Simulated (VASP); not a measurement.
# ScIr2 (Fd-3m) in VASP: further runs

ScIr2 is run at these levels: PBEsol; tasks: single point.

Program: VASP 6.6.1. These are calculated values, not measurements. Logs are shortened: lines on timing, memory, paths and dates and some standing lists are left out, and cuts for length are marked.

### 1 The cell of the first run

Symmetry: Fd-3m, No. 227, cubic system. Conventional cell: a = 7.397 Å, b = 7.397 Å, c = 7.397 Å, α = 90.00°, β = 90.00°, γ = 90.00°. Within 4.0 Å of Sc (site symmetry -43m) lie 12 Ir at 3.07 Å and 4 Sc at 3.20 Å. Ir (site symmetry -3m) has 6 Ir at 2.62 Å and 6 Sc at 3.07 Å within 3.4 Å.

### 2 Single point, PBEsol

File INCAR:

```
PREC = Accurate ; ENCUT = 520
EDIFF = 1E-7 ; ISMEAR = 0
SIGMA = 0.1 ; LREAL = F
LASPH = T ; NELM = 80
ALGO = Normal ; ISIF = 2
LWAVE = F ; LCHARG = F
GGA = PS ; NBANDS = 38
```

File KPOINTS:

```
regular mesh
0
Gamma
  6 6 6
```

File POSCAR:

```
ScIr2
1.0
    0.0000000000      3.6983318349      3.6983318349
    3.6983318349      0.0000000000      3.6983318349
    3.6983318349      3.6983318349      0.0000000000
Sc Ir
2 4
Direct
    0.0000000000      0.0000000000      0.0000000000
    0.2500000000      0.2500000000      0.2500000000
    0.6250000000      0.6250000000      0.6250000000
    0.1250000000      0.6250000000      0.6250000000
    0.6250000000      0.6250000000      0.1250000000
    0.6250000000      0.1250000000      0.6250000000
```

Potentials or basis: VASP PAW PBE potentials, release 64 (Sc_sv, Ir).

Started as:

```sh
$ cat potpaw_PBE.64/Sc_sv/POTCAR potpaw_PBE.64/Ir/POTCAR > POTCAR
$ mpirun -np 1 vasp_std > vasp.out
```

OUTCAR:

```text
PREC = Accurate
   ENCUT = 520
   EDIFF = 1E-7
   ISMEAR = 0
   LREAL = F
   LASPH = T
   NELM = 80
   ISIF = 2
   GGA = PS

 ion  position               nearest neighbor table
   1  0.000  0.000  0.000-   3 3.07   5 3.07   6 3.07   3 3.07   4 3.07   5 3.07   3 3.07   4 3.07
                             6 3.07   4 3.07   5 3.07   6 3.07   2 3.20   2 3.20   2 3.20   2 3.20
   2  0.250  0.250  0.250-   4 3.07   5 3.07   6 3.07   3 3.07   4 3.07   6 3.07   3 3.07   4 3.07
                             5 3.07   3 3.07   5 3.07   6 3.07   1 3.20   1 3.20   1 3.20   1 3.20
   3  0.625  0.625  0.625-   4 2.62   5 2.62   6 2.62   5 2.62   6 2.62   4 2.62   1 3.07   2 3.07
                             1 3.07   2 3.07   1 3.07   2 3.07
   4  0.125  0.625  0.625-   3 2.62   5 2.62   6 2.62   3 2.62   5 2.62   6 2.62   2 3.07   1 3.07
                             1 3.07   2 3.07   2 3.07   1 3.07
   5  0.625  0.625  0.125-   3 2.62   3 2.62   4 2.62   6 2.62   6 2.62   4 2.62   1 3.07   2 3.07
                             1 3.07   2 3.07   1 3.07   2 3.07
   6  0.625  0.125  0.625-   3 2.62   5 2.62   3 2.62   4 2.62   5 2.62   4 2.62   2 3.07   1 3.07
                             2 3.07   2 3.07   1 3.07   1 3.07

  LATTYP: Found a face centered cubic cell.
 ALAT       =     7.3966636698

  Lattice vectors:

 A1 = (   0.0000000000,   3.6983318349,   3.6983318349)
 A2 = (   3.6983318349,   0.0000000000,   3.6983318349)
 A3 = (   3.6983318349,   3.6983318349,   0.0000000000)

Analysis of symmetry for initial positions (statically):
=====================================================================
 Subroutine PRICEL returns:
 Original cell was already a primitive cell.

 Routine SETGRP: Setting up the symmetry group for a
 face centered cubic supercell.

 Subroutine GETGRP returns: Found 48 space group operations
 (whereof 24 operations were pure point group operations)
 out of a pool of 48 trial point group operations.

The static configuration has the point symmetry T_d .
 The point group associated with its full space group is O_h .

Analysis of symmetry for dynamics (positions and initial velocities):
=====================================================================
 Subroutine PRICEL returns:
 Original cell was already a primitive cell.

 Routine SETGRP: Setting up the symmetry group for a
 face centered cubic supercell.

 Subroutine GETGRP returns: Found 48 space group operations
 (whereof 24 operations were pure point group operations)
 out of a pool of 48 trial point group operations.

The dynamic configuration has the point symmetry T_d .
 The point group associated with its full space group is O_h .

 Subroutine INISYM returns: Found 48 space group operations
 (whereof 24 operations are pure point group operations),
 and found     1 'primitive' translations

----------------------------------------------------------------------------------------

                                     Primitive cell

  volume of cell :     101.1690

  direct lattice vectors                    reciprocal lattice vectors
     0.000000000  3.698331835  3.698331835    -0.135196089  0.135196089  0.135196089
     3.698331835  0.000000000  3.698331835     0.135196089 -0.135196089  0.135196089
     3.698331835  3.698331835  0.000000000     0.135196089  0.135196089 -0.135196089

  length of vectors
     5.230231039  5.230231039  5.230231039     0.234166495  0.234166495  0.234166495

  position of ions in fractional coordinates (direct lattice)
     0.000000000  0.000000000  0.000000000
     0.250000000  0.250000000  0.250000000
     0.625000000  0.625000000  0.625000000
     0.125000000  0.625000000  0.625000000
     0.625000000  0.625000000  0.125000000
     0.625000000  0.125000000  0.625000000

  ion indices of the primitive-cell ions
   primitive index   ion index
                 1           1
                 2           2
                 3           3
                 4           4
                 5           5
                 6           6

----------------------------------------------------------------------------------------

 KPOINTS: regular mesh

Automatic generation of k-mesh.
 Grid dimensions read from file:
 generate k-points for:    6    6    6

 Generating k-lattice:

  Cartesian coordinates                     Fractional coordinates (reciprocal lattice)
    -0.022532682  0.022532682  0.022532682     0.166666667  0.000000000  0.000000000
     0.022532682 -0.022532682  0.022532682     0.000000000  0.166666667  0.000000000
     0.022532682  0.022532682 -0.022532682     0.000000000  0.000000000  0.166666667

  Length of vectors
     0.039027749  0.039027749  0.039027749

  Shift w.r.t. Gamma in fractional coordinates (k-lattice)
     0.000000000  0.000000000  0.000000000

 Subroutine IBZKPT returns following result:
 ===========================================

 Found     16 irreducible k-points:

 Following reciprocal coordinates:
            Coordinates               Weight
  0.000000  0.000000  0.000000      1.000000
  0.166667  0.000000  0.000000      8.000000
  0.333333  0.000000  0.000000      8.000000
  0.500000  0.000000  0.000000      4.000000
  0.166667  0.166667  0.000000      6.000000
  0.333333  0.166667  0.000000     24.000000
[... 8 lines left out ...]
 -0.333333  0.333333  0.166667     24.000000
 -0.333333  0.500000  0.166667     12.000000
   k-points           NKPTS =     16   k-points in BZ     NKDIM =     16   number of bands    NBANDS=     38
   number of dos      NEDOS =    301   number of ions     NIONS =      6
   total plane-waves  NPLWV =  64000
   dimension x,y,z NGX =    40 NGY =   40 NGZ =   40
   dimension x,y,z NGXF=    80 NGYF=   80 NGZF=   80
   ions per type =               2   4
   NGX,Y,Z   is equivalent  to a cutoff of  12.71, 12.71, 12.71 a.u.
   NGXF,Y,Z  is equivalent  to a cutoff of  25.43, 25.43, 25.43 a.u.
 SYSTEM =  unknown system
   PREC   = accura    normal or accurate (medium, high low for compatibility)
   ISTART =      0    job   : 0-new  1-cont  2-samecut
   ICHARG =      2    charge: 1-file 2-atom 10-const
   ISPIN  =      1    spin polarized calculation?
   LNONCOLLINEAR =      F non collinear calculations
   LSORBIT =      F    spin-orbit coupling
   LASPH  =      T    aspherical Exc in radial PAW
   ENCUT  =  520.0 eV  38.22 Ry    6.18 a.u.   9.72  9.72  9.72*2*pi/ulx,y,z
   NELM   =     80;   NELMIN=  2; NELMDL= -5     # of ELM steps
   EDIFF  = 0.1E-06   stopping-criterion for ELM
   LREAL  =      F    real-space projection
   EDIFFG = 0.1E-05   stopping-criterion for IOM
   NSW    =      0    number of steps for IOM
   IBRION =     -1    ionic relax: 0-MD 1-quasi-New 2-CG
   NFREE  =      0    steps in history (QN), initial steepest desc. (CG)
   ISIF   =      2    stress and relaxation
   ISYM   =      2    0-nonsym 1-usesym 2-fastsym
   POTIM  = 0.5000    time-step for ionic-motion
   TEBEG  =    0.0;   TEEND  =   0.0 temperature during run
   PSTRESS=    0.0 pullay stress
   NELECT =      58.0000    total number of electrons
   NUPDOWN=      -1.0000    fix difference up-down
   EMIN   =  10.00;   EMAX   =-10.00  energy-range for DOS
   EFERMI =   0.00;   METHOD = LEGACY
   ISMEAR =     0;   SIGMA  =   0.10  broadening in eV -4-tet -1-fermi 0-gaus
   EFERMI_NEDOS =   21; number of points for ismear=-14 and -15
   IALGO  =     38    algorithm
   IMIX   =      4    mixing-type and parameters
     AMIX     =   0.40;   BMIX     =  1.00
     AMIX_MAG =   1.60;   BMIX_MAG =  1.00
  volume/ion in A,a.u.               =      16.86       113.79
  Fermi-wavevector in a.u.,A,eV,Ry     =   1.359988  2.570004 25.164878  1.849566
  Thomas-Fermi vector in A             =   2.486688
   LORBIT       =      0    0 simple, 1 ext, 2 COOP (PROOUT), +10 PAW based schemes
   GGA     = PS    functional components
   LHFCALC =     F    Hartree Fock is set to
   AEXX    =    0.0000 exact exchange contribution
   IVDW    =     0    specifies the selected vdW correction
   LEPSILON=     F    determine dielectric tensor
   LRPA    =     F    only Hartree local field effects (RPA)
 non-spin polarized calculation
 Gauss-broadening in eV      SIGMA  =   0.10
  energy-cutoff  :      520.00
  volume of cell :      101.17
 maximum number of plane-waves:      2764
   NGX = 19   NGY = 19   NGZ = 19

 number of electron      58.0000004 magnetization

 Free energy of the ion-electron system (eV)
  ---------------------------------------------------
  ext. energy  EPLUGINS =         0.00000000
  ---------------------------------------------------
  free energy    TOTEN  =       -56.81348400 eV

  energy without entropy =      -56.78611480  energy(sigma->0) =      -56.79979940

 E-fermi :   7.2869     XC(G=0): -12.5070

 val. band max:        7.2639538410   @ k =   0.1667   0.1667   0.0000
 cond. band min:       7.2904677786   @ k =  -0.1667   0.1667   0.0000
 fundamental gap:      0.0265139377
 Fermi energy:         7.2869285936

 k-point     1 :       0.0000    0.0000    0.0000
  band No.  band energies     occupation
      1     -42.2417      2.00000
      2     -42.1907      2.00000
      3     -20.9976      2.00000
      4     -20.9976      2.00000
      5     -20.9976      2.00000
      6     -20.8619      2.00000
[... 30 lines left out ...]
     37       9.7721      0.00000
     38       9.7721      0.00000

 k-point     2 :       0.1667    0.0000    0.0000
  band No.  band energies     occupation
      1     -42.2391      2.00000
      2     -42.1932      2.00000
      3     -21.0004      2.00000
      4     -21.0004      2.00000
      5     -20.9953      2.00000
      6     -20.8657      2.00000
[... 30 lines left out ...]
     37       9.7719      0.00000
     38       9.9434      0.00000
[... 531 lines left out ...]
     37       9.7574      0.00000
     38      10.0654      0.00000

 k-point    16 :      -0.3333    0.5000    0.1667
  band No.  band energies     occupation
      1     -42.2160      2.00000
      2     -42.2160      2.00000
      3     -21.0247      2.00000
      4     -21.0247      2.00000
      5     -20.9305      2.00000
      6     -20.9305      2.00000
[... 30 lines left out ...]
     37      10.1459      0.00000
     38      10.1624      0.00000

------------------------ aborting loop because EDIFF is reached ----------------------------------------

  FORCE on cell =-STRESS in cart. coord.  units (eV):
  Direction    XX          YY          ZZ          XY          YZ          ZX
  --------------------------------------------------------------------------------------
  -------------------------------------------------------------------------------------
  Total       -3.8469578     -3.8469578     -3.8469578     -0.0000000     -0.0000000     -0.0000000
  in kB      -60.9228733    -60.9228733    -60.9228733     -0.0000000     -0.0000000     -0.0000000
  external PRESSURE =     -60.9228733 kB  Pullay stress =       0.0000000 kB

 VOLUME and BASIS-vectors are now :
 -----------------------------------------------------------------------------
  energy-cutoff  :      520.00
  volume of cell :      101.17
      direct lattice vectors                 reciprocal lattice vectors
     0.000000000  3.698331835  3.698331835    -0.135196089  0.135196089  0.135196089
     3.698331835  0.000000000  3.698331835     0.135196089 -0.135196089  0.135196089
     3.698331835  3.698331835  0.000000000     0.135196089  0.135196089 -0.135196089

 POSITION                                       TOTAL-FORCE (eV/Angst)
 -----------------------------------------------------------------------------------
      0.00000      0.00000      0.00000        -0.000000     -0.000000      0.000000
      1.84917      1.84917      1.84917         0.000000      0.000000     -0.000000
      4.62291      4.62291      4.62291        -0.000000      0.000000      0.000000
      4.62291      2.77375      2.77375        -0.000000      0.000000      0.000000
      2.77375      2.77375      4.62291        -0.000000      0.000000      0.000000
      2.77375      4.62291      2.77375        -0.000000      0.000000      0.000000
 -----------------------------------------------------------------------------------
    total drift:                                0.000000      0.000000      0.000000

  FREE ENERGIE OF THE ION-ELECTRON SYSTEM (eV)
  ---------------------------------------------------
  free  energy   TOTEN  =       -56.8134839974 eV

  energy  without entropy=      -56.7861147951  energy(sigma->0) =      -56.79979940
```

It took 2.3 min on 1 thread of AMD EPYC 7R13, shared host; peak memory 0.23 GiB.

Results:

```yaml
Free_energy: -56.8135 eV
Pressure: -6.1 GPa
Band_gap_on_the_k_mesh: zero (band 29 reaches 7.35 eV, above the bottom of band 30 at 6.77 eV)
```

Levels at points of the mesh, in eV from the Fermi level:
| k point | band 25 | band 26 | band 27 | band 28 | band 29 | band 30 | band 31 | band 32 | band 33 | band 34 |
| --- | --- | --- | --- | --- | --- | --- | --- | --- | --- | --- |
| (0.00, 0.00, 0.00) | -0.58 | -0.58 | -0.51 | -0.51 | -0.29 | -0.29 | -0.29 | 1.21 | 1.99 | 1.99 |
| (0.50, 0.00, 0.00) | -0.80 | -0.80 | -0.70 | -0.27 | -0.27 | 0.87 | 0.87 | 1.01 | 1.01 | 1.03 |
| (0.50, 0.50, 0.00) | -2.56 | -2.56 | -0.65 | -0.65 | -0.52 | -0.52 | 0.44 | 0.44 | 1.84 | 1.84 |

Caveat: the PAW data sets were made with another functional, which shifts forces and pressure a little; spin-orbit coupling is left out, which moves the levels of the heavy elements.

(Part 1 of 2 ends here.)
